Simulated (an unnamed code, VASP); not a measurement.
# PtS2 in two plane-wave programs, part 2 of 2

Wanted: the spread between two codes on one cell, functional and k mesh. The cell is taken from a series of runs on this material, whose earlier steps may have relaxed, scaled, displaced or heated it; both programs get it as it stands.

VASP 6.6.1 and the unnamed code.

So far: Starting point; the unnamed code: zone-centre phonons, PBEsol with D3(BJ).

### Step 3. VASP: zone-centre phonons, PBEsol with D3(BJ)

Level of this step: PBEsol with D3(BJ); plane waves and PAW (S, Pt) (VASP).

The same cell, functional, mesh and smearing now go to VASP, with its own data sets.

Lines of VASP's logs that name or quote its potential files are left out.

INCAR reads:

```
SYSTEM = PtS2
PREC = Accurate
ENCUT = 500
EDIFF = 1E-08
NELM = 120
ISMEAR = 1
SIGMA = 0.2
LREAL = .FALSE.
ALGO = Normal
GGA = PS
IVDW = 12
NBANDS = 17
LASPH = .TRUE.
LORBIT = 11
LWAVE = .FALSE.
LCHARG = .FALSE.
ISIF = 2
IBRION = 6
NFREE = 2
POTIM = 0.015
NSW = 1
GGA_COMPAT = .FALSE.
KPAR = 2
```

POSCAR reads:

```
PtS2
1.0
    3.5397210858      0.0000000000      0.0000000000
   -1.7698605429      3.0654883826      0.0000000000
    0.0000000000      0.0000000000      4.2549794583
S Pt
2 1
Direct
    0.3333333333      0.6666666667      0.2786273931
    0.6666666667      0.3333333333      0.7213726069
    0.0000000000      0.0000000000      0.0000000000
```

KPOINTS reads:

```
Automatic mesh
0
Gamma
15 15 12
0 0 0
```

Potentials, in the order of the species: S and Pt (PBE family, release 64).

Started as:

```bash
$ mpirun -np 2 vasp_std
```

Numbers of over 12 decimals in the logs are rounded to 6 here.

Output:

```text
[banner, memory and clock lines left out]
running    2 mpi-ranks, on    1 nodes
 distrk:  each k-point on    1 cores,    2 groups
 distr:  one band on    1 cores,    1 groups

 POSCAR found type information on POSCAR S Pt
 POSCAR found :  2 types and       3 ions
|                                                                             |
|               ----> ADVICE to this user running VASP <----                  |
|                                                                             |
|     You enforced a specific xc type in the INCAR file but a different       |
|     [... a line on the potential file left out ...]
|     I HOPE YOU KNOW WHAT YOU ARE DOING!                                     |
|                                                                             |

 LDA part: xc-table for (Slater+PW92), standard interpolation
 POSCAR, INCAR and KPOINTS ok, starting setup
 FFT: planning ... GRIDC
 FFT: planning ... GRID_SOFT
 FFT: planning ... GRID
 WAVECAR not read
 entering main loop
       N       E                     dE             d eps       ncg     rms          rms(c)
DAV:   1     0.106599129930E+03    0.10660E+03   -0.10522E+04  9904   0.114E+03
DAV:   2    -0.134544267099E+02   -0.12005E+03   -0.11661E+03 12038   0.231E+02
DAV:   3    -0.180476825048E+02   -0.45933E+01   -0.45465E+01 12113   0.460E+01
DAV:   4    -0.180892845729E+02   -0.41602E-01   -0.41582E-01 12666   0.487E+00
DAV:   5    -0.180897615304E+02   -0.47696E-03   -0.47692E-03 12494   0.507E-01    0.206E+01
DAV:   6    -0.171136760279E+02    0.97609E+00   -0.65609E+00  9873   0.240E+01    0.134E+01
DAV:   7    -0.169027304384E+02    0.21095E+00   -0.11583E+00  9846   0.110E+01    0.625E+00
DAV:   8    -0.168739079655E+02    0.28822E-01   -0.64628E-02 11102   0.199E+00    0.127E+00
DAV:   9    -0.168706800956E+02    0.32279E-02   -0.84957E-03 11542   0.898E-01    0.226E-01
DAV:  10    -0.168707190910E+02   -0.38995E-04   -0.10918E-03 11642   0.232E-01    0.950E-02
DAV:  11    -0.168707312716E+02   -0.12181E-04   -0.44484E-05 12884   0.604E-02    0.337E-02
DAV:  12    -0.168707299336E+02    0.13379E-05   -0.94975E-06 11251   0.305E-02    0.980E-03
DAV:  13    -0.168707302713E+02   -0.33770E-06   -0.11387E-06 12202   0.782E-03    0.372E-03
DAV:  14    -0.168707303028E+02   -0.31432E-07   -0.71047E-08 11471   0.175E-03    0.243E-03
DAV:  15    -0.168707302691E+02    0.33643E-07   -0.24417E-08  8301   0.131E-03    0.287E-04
DAV:  16    -0.168707302525E+02    0.16586E-07   -0.51423E-09  5402   0.467E-04    0.160E-04
DAV:  17    -0.168707302497E+02    0.28715E-08   -0.55002E-10  5262   0.179E-04
   1 F= -.18167642E+02 E0= -.18168050E+02  d E =0.122223E-02
[... from here on, the cycles between the ionic steps are left out ...]
   2 F= -.18166493E+02 E0= -.18166902E+02  d E =0.122756E-02
   3 F= -.18166493E+02 E0= -.18166902E+02  d E =0.122755E-02
   4 F= -.18165695E+02 E0= -.18166095E+02  d E =0.120024E-02
   5 F= -.18166719E+02 E0= -.18167131E+02  d E =0.123655E-02
   6 F= -.18165464E+02 E0= -.18165875E+02  d E =0.123082E-02
   7 F= -.18165464E+02 E0= -.18165875E+02  d E =0.123081E-02
   8 F= -.18165438E+02 E0= -.18165848E+02  d E =0.122889E-02
 Finite differences progress:
  Degree of freedom:   4/  4
  Displacement:        1/  2
  Total:               7/  8
 bond charge predicted
       N       E                     dE             d eps       ncg     rms          rms(c)
DAV:   1    -0.168633446864E+02    0.51814E-02   -0.47896E+00  9664   0.115E+01    0.565E-01
DAV:   2    -0.168694910427E+02   -0.61464E-02   -0.65109E-02 11580   0.184E+00    0.237E-01
DAV:   3    -0.168687621203E+02    0.72892E-03   -0.16620E-03 12178   0.263E-01    0.137E-01
DAV:   4    -0.168685285080E+02    0.23361E-03   -0.10604E-03 10930   0.173E-01    0.358E-02
DAV:   5    -0.168685280593E+02    0.44865E-06   -0.29198E-05 11546   0.378E-02    0.133E-02
DAV:   6    -0.168685260743E+02    0.19850E-05   -0.74833E-06 11789   0.184E-02    0.560E-03
DAV:   7    -0.168685260977E+02   -0.23379E-07   -0.18109E-06 12175   0.848E-03    0.300E-03
DAV:   8    -0.168685260411E+02    0.56618E-07   -0.41224E-07 10680   0.375E-03    0.700E-04
DAV:   9    -0.168685260425E+02   -0.14718E-08   -0.94679E-09  7364   0.710E-04
   9 F= -.18165438E+02 E0= -.18165848E+02  d E =0.122890E-02
 Finite differences progress:
  Degree of freedom:   4/  4
  Displacement:        2/  2
  Total:               8/  8
```

OUTCAR, selected parts (step 3):

```text
ion  position               nearest neighbor table
   1  0.333  0.667  0.279-   3 2.36   3 2.36   3 2.36   2 2.78   2 2.78   2 2.78
   2  0.667  0.333  0.721-   3 2.36   3 2.36   3 2.36   1 2.78   1 2.78   1 2.78
   3  0.000  0.000  0.000-   1 2.36   2 2.36   1 2.36   2 2.36   2 2.36   1 2.36

  LATTYP: Found a hexagonal cell.
 ALAT       =     3.5397210858
 C/A-ratio  =     1.2020663084

 Subroutine GETGRP returns: Found 12 space group operations
 (whereof 12 operations were pure point group operations)

The static configuration has the point symmetry D_3d.

 Found    284 irreducible k-points:

   k-points           NKPTS =    284   k-points in BZ     NKDIM =    284   number of bands    NBANDS=     17

   dimension x,y,z NGX =    28 NGY =   28 NGZ =   32
   dimension x,y,z NGXF=    56 NGYF=   56 NGZF=   64

   ENCUT  =  500.0 eV  36.75 Ry    6.06 a.u.   6.45  6.45  7.76*2*pi/ulx,y,z

   NELECT =      22.0000    total number of electrons

 k-points in reciprocal lattice and weights: Automatic mesh
   0.00000000  0.00000000  0.00000000       0.000
   0.06666667 -0.00000000  0.00000000       0.002
   0.13333333  0.00000000  0.00000000       0.002
   0.20000000  0.00000000  0.00000000       0.002
   0.26666667  0.00000000  0.00000000       0.002
   0.33333333  0.00000000  0.00000000       0.002
   0.40000000 -0.00000000  0.00000000       0.002
   0.46666667 -0.00000000  0.00000000       0.002
   0.06666667  0.06666667  0.00000000       0.002
[...]
0.33333333  0.26666667  0.50000000       0.004
   0.33333333  0.33333333  0.50000000       0.001

 Edisp (eV)   -1.29691

 average (electrostatic) potential at core
       1 -83.3281       2 -83.3662       3 -65.8235

 E-fermi :   9.5282

 k-point     1 :       0.0000    0.0000    0.0000
  band No.  band energies     occupation
    ...
      6       5.1234      2.00000
      7       5.1234      2.00000
      8       7.0126      2.00000
      9       7.9201      2.00000
     10       7.9201      2.00000
     11      10.0807     -0.00066
     12      10.1838     -0.00004
     13      10.1838     -0.00004
     14      12.3450     -0.00000
     15      15.0018      0.00000
    ...

 k-point     2 :       0.0667   -0.0000    0.0000
  band No.  band energies     occupation
    ...
      7       5.0757      2.00000
      8       6.8227      2.00000
      9       7.7961      2.00000
     10       7.8349      2.00000
     11       9.3786      1.95099
     12      10.2900     -0.00000
     13      10.8422     -0.00000
     14      12.6502     -0.00000
     15      15.2337      0.00000
     16      16.5537      0.00000
    ...

 k-point     3 :       0.1333    0.0000    0.0000
  band No.  band energies     occupation
    ...
      7       4.9521      2.00000
      8       6.3201      2.00000
      9       7.5601      2.00000
     10       7.6011      2.00000
     11       8.7671      2.00000
     12      10.5807     -0.00000
     13      11.2845     -0.00000
     14      13.4165     -0.00000
     15      15.7177      0.00000
     16      16.4276      0.00000
    ...

 Edisp (eV)   -1.29691

  Total       1.01191     1.01191     1.06844     0.00000     0.00000     0.00000
  in kB      35.11451    35.11451    37.07605     0.00000     0.00000     0.00000
  external pressure =       35.77 kB  Pullay stress =        0.00 kB

  energy-cutoff  :      500.00
  volume of cell :       46.17
      direct lattice vectors                 reciprocal lattice vectors
     3.539721086  0.000000000  0.000000000     0.282508134  0.163106147  0.000000000
    -1.769860543  3.065488383  0.000000000     0.000000000  0.326212295  0.000000000
     0.000000000  0.000000000  4.254979458     0.000000000  0.000000000  0.235018761

 POSITION                                       TOTAL-FORCE (eV/Angst)
 -----------------------------------------------------------------------------------
     -0.00000      2.04366      1.18555        -0.000000     -0.000000     -0.179507
      1.76986      1.02183      3.06943         0.000000     -0.000000     -0.114291
      0.00000      0.00000     -0.01500        -0.000000      0.000000      0.293798
 -----------------------------------------------------------------------------------
    total drift:                                0.000000      0.000000     -0.000003

  FREE ENERGIE OF THE ION-ELECTRON SYSTEM (eV)
  ---------------------------------------------------
  free  energy   TOTEN  =       -18.1654383935 eV

  energy  without entropy=      -18.1666672896  energy(sigma->0) =      -18.16584803

 Eigenvectors and eigenvalues of the dynamical matrix
 ----------------------------------------------------

   1 f  =   10.944336 THz    68.765290 2PiTHz  365.063746 cm-1    45.262116 meV
             X         Y         Z           dx          dy          dz
     -0.000000  2.043659  1.185554     0.000000   -0.000000   -0.707107
      1.769861  1.021829  3.069426     0.000000   -0.000000    0.707107
      0.000000  0.000000  0.000000    -0.000000    0.000000    0.000000

   2 f  =    9.959051 THz    62.574563 2PiTHz  332.198186 cm-1    41.187307 meV
             X         Y         Z           dx          dy          dz
     -0.000000  2.043659  1.185554     0.000000   -0.000000   -0.613426
      1.769861  1.021829  3.069426     0.000000   -0.000000   -0.613426
      0.000000  0.000000  0.000000    -0.000000    0.000000    0.497410

   3 f  =    9.901317 THz    62.211807 2PiTHz  330.272371 cm-1    40.948537 meV
             X         Y         Z           dx          dy          dz
     -0.000000  2.043659  1.185554     0.613389   -0.000000    0.000000
      1.769861  1.021829  3.069426     0.613389   -0.000000   -0.000000
      0.000000  0.000000  0.000000    -0.497501    0.000000   -0.000000

   4 f  =    9.901317 THz    62.211807 2PiTHz  330.272371 cm-1    40.948537 meV
             X         Y         Z           dx          dy          dz
     -0.000000  2.043659  1.185554     0.000000    0.613389   -0.000000
      1.769861  1.021829  3.069426     0.000000    0.613389   -0.000000
      0.000000  0.000000  0.000000    -0.000000   -0.497501    0.000000

   5 f  =    9.054369 THz    56.890278 2PiTHz  302.021237 cm-1    37.445844 meV
             X         Y         Z           dx          dy          dz
     -0.000000  2.043659  1.185554    -0.707107    0.000002    0.000000
      1.769861  1.021829  3.069426     0.707107   -0.000002   -0.000000
      0.000000  0.000000  0.000000     0.000000    0.000000    0.000000

   6 f  =    9.054369 THz    56.890278 2PiTHz  302.021237 cm-1    37.445844 meV
             X         Y         Z           dx          dy          dz
     -0.000000  2.043659  1.185554     0.000002    0.707107   -0.000000
      1.769861  1.021829  3.069426    -0.000002   -0.707107    0.000000
      0.000000  0.000000  0.000000    -0.000000    0.000000    0.000000

   7 f/i=    0.000060 THz     0.000375 2PiTHz    0.001989 cm-1     0.000247 meV
             X         Y         Z           dx          dy          dz
     -0.000000  2.043659  1.185554     0.000000   -0.000000    0.351722
      1.769861  1.021829  3.069426     0.000000   -0.000000    0.351722
      0.000000  0.000000  0.000000     0.000000   -0.000000    0.867516

   8 f/i=    0.001099 THz     0.006904 2PiTHz    0.036654 cm-1     0.004545 meV
             X         Y         Z           dx          dy          dz
     -0.000000  2.043659  1.185554    -0.069564    0.344840    0.000000
      1.769861  1.021829  3.069426    -0.069564    0.344840    0.000000
      0.000000  0.000000  0.000000    -0.171536    0.850334    0.000000

   9 f/i=    0.001099 THz     0.006904 2PiTHz    0.036654 cm-1     0.004545 meV
             X         Y         Z           dx          dy          dz
     -0.000000  2.043659  1.185554     0.344840    0.069564    0.000000
      1.769861  1.021829  3.069426     0.344840    0.069564    0.000000
      0.000000  0.000000  0.000000     0.850334    0.171536    0.000000

 ELASTIC MODULI CONTR FROM IONIC RELAXATION (kBar)
 Direction    XX          YY          ZZ          XY          YZ          ZX
 --------------------------------------------------------------------------------
 XX        -798.5539   -466.4051   -592.0182     -0.0000    289.3611      0.0000
 YY        -466.4051   -798.5539   -592.0182      0.0000   -289.3611     -0.0000
 ZZ        -592.0182   -592.0182   -554.1453      0.0000     -0.0000     -0.0000
 XY          -0.0000      0.0000      0.0000   -166.0744      0.0000    289.3625
 YZ         289.3611   -289.3611     -0.0000      0.0000   -504.1705     -0.0000
 ZX           0.0000     -0.0000     -0.0000    289.3625     -0.0000   -504.1754
 --------------------------------------------------------------------------------

 total charge
# of ion       s       p       d       tot
------------------------------------------
    1        1.363   2.248   0.000   3.611
    2        1.363   2.248   0.000   3.611
    3        0.719   0.826   8.050   9.594
--------------------------------------------------
tot          3.445   5.321   8.050  16.816

[... 3 further parts left out ...]
```

CONTCAR:

```
PtS2
   1.00000000000000
     3.5397210858000001    0.0000000000000000    0.0000000000000000
    -1.7698605429000001    3.0654883825999999    0.0000000000000000
     0.0000000000000000    0.0000000000000000    4.2549794583000002
  S               Pt
     2     1
Direct
     0.3333333332999970    0.6666666667000030    0.2786273931000025
     0.6666666667000030    0.3333333332999970    0.7213726068999975
     0.0000000000000000    0.0000000000000000   -0.0035252814136952
```

Levels, forces or a CONTCAR printed for this step are those of its last displaced cell, not of the structure at rest.

### Step 4. Side by side

Known differences besides the potentials themselves: the data sets hold 30 valence electrons in the unnamed code (on its PAW soft_1 files) and 22 in VASP; the cutoff is 420 eV in the unnamed code and 500 eV in VASP; the unnamed code makes its cores anew for this functional, VASP keeps those of its PBE data sets; the unnamed code takes the dispersion share of the force constants at frozen C6 weights, VASP differentiates the full forces; VASP uses finite displacements, the unnamed code perturbation theory. Total energies have different zeros and are not compared.

Both answers:

```csv
quantity,unnamed code,VASP,difference
optical mode 1 to 2 (cm⁻¹),301.8,302.0,-0.08 %
optical mode 3 to 4 (cm⁻¹),330.0,330.3,-0.09 %
optical mode 5 (cm⁻¹),331.4,332.2,-0.25 %
optical mode 6 (cm⁻¹),365.2,365.1,+0.04 %
```

Modes are paired by rising frequency, not by their patterns, so a pair may set unlike modes beside each other; they are those without the splitting of longitudinal modes.

### Step 5. Summary of results

```json
{"r.m.s. difference of the optical zone-centre modes, each program's sorted by frequency (zone-centre phonons, PBEsol with D3(BJ))": "0.41 cm⁻¹"}
```

In words: The r.m.s. difference of the optical zone-centre modes, each program's sorted by frequency is 0.41 cm⁻¹ (zone-centre phonons, PBEsol with D3(BJ)). The data sets hold unlike numbers of valence electrons (30 in the unnamed code and 22 in VASP), so part of the differences may come from the potentials. Such differences can come from data sets, numerical settings and the points named under the comparisons, not from the functional's error against experiment.

[Lines on the potential files, build, host, timing and source positions are cut from VASP's logs without a mark.]

[Logs are printed without paths, hosts, clocks, repeated set-up lines and the standing remarks that a program may print on its own settings, such as how far it seeks lower states.]

[Hosts, paths, dates, database ids (printed as entryN), source tags and the programs' standing remarks are cut or masked in the printed files.]

[VASP runs that did not converge can be left out without a line of their own.]
